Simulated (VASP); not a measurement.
## LaYMg4: single point with PBEsol

The system is LaYMg4.

```
La Mg Y
1.0
     0.00000    4.28537    4.28537
     4.28537    0.00000    4.28537
     4.28537    4.28537    0.00000
La Mg Y
1 4 1
Direct
  0.25000 0.25000 0.25000
  0.62531 0.12406 0.62531
  0.62531 0.62531 0.12406
  0.62531 0.62531 0.62531
  0.12406 0.62531 0.62531
  0.00000 0.00000 0.00000
```

```yaml
Program: VASP 6.6.1
Task: single point
Functional: PBEsol
Potentials_or_basis: VASP PAW PBE potentials, release 64 (La, Mg, Y_sv)
Cutoff: 520 eV
k_mesh: 6 × 6 × 6
Occupations: gaussian, width 0.05 eV
Spin: no spin polarisation
```

The pressure is 0.0 GPa and the band gap on the k mesh is zero (bands 15 and 16 overlap by 1.05 eV).

Levels at points of the mesh, in eV from the Fermi level:
```csv
k point,band 11,band 12,band 13,band 14,band 15,band 16,band 17,band 18,band 19,band 20
"(0.00, 0.00, 0.00)",-1.07,-1.07,-1.02,-0.99,-0.99,-0.62,-0.62,-0.62,1.11,1.73
"(0.50, 0.00, 0.00)",-1.84,-1.84,-1.20,-0.31,-0.31,-0.13,0.33,0.33,1.66,1.66
"(0.50, 0.50, 0.00)",-2.22,-1.57,-1.46,-1.46,0.44,0.54,0.54,0.58,1.37,1.47
```

It took 64 s on 1 thread of Intel(R) Xeon(R) 6975P-C (Granite Rapids), with other jobs on the host, peak memory 0.38 GiB.

Caveat: the PAW data sets were made with another functional, which shifts forces and pressure a little; spin-orbit coupling is left out, which moves the levels of the heavy elements.
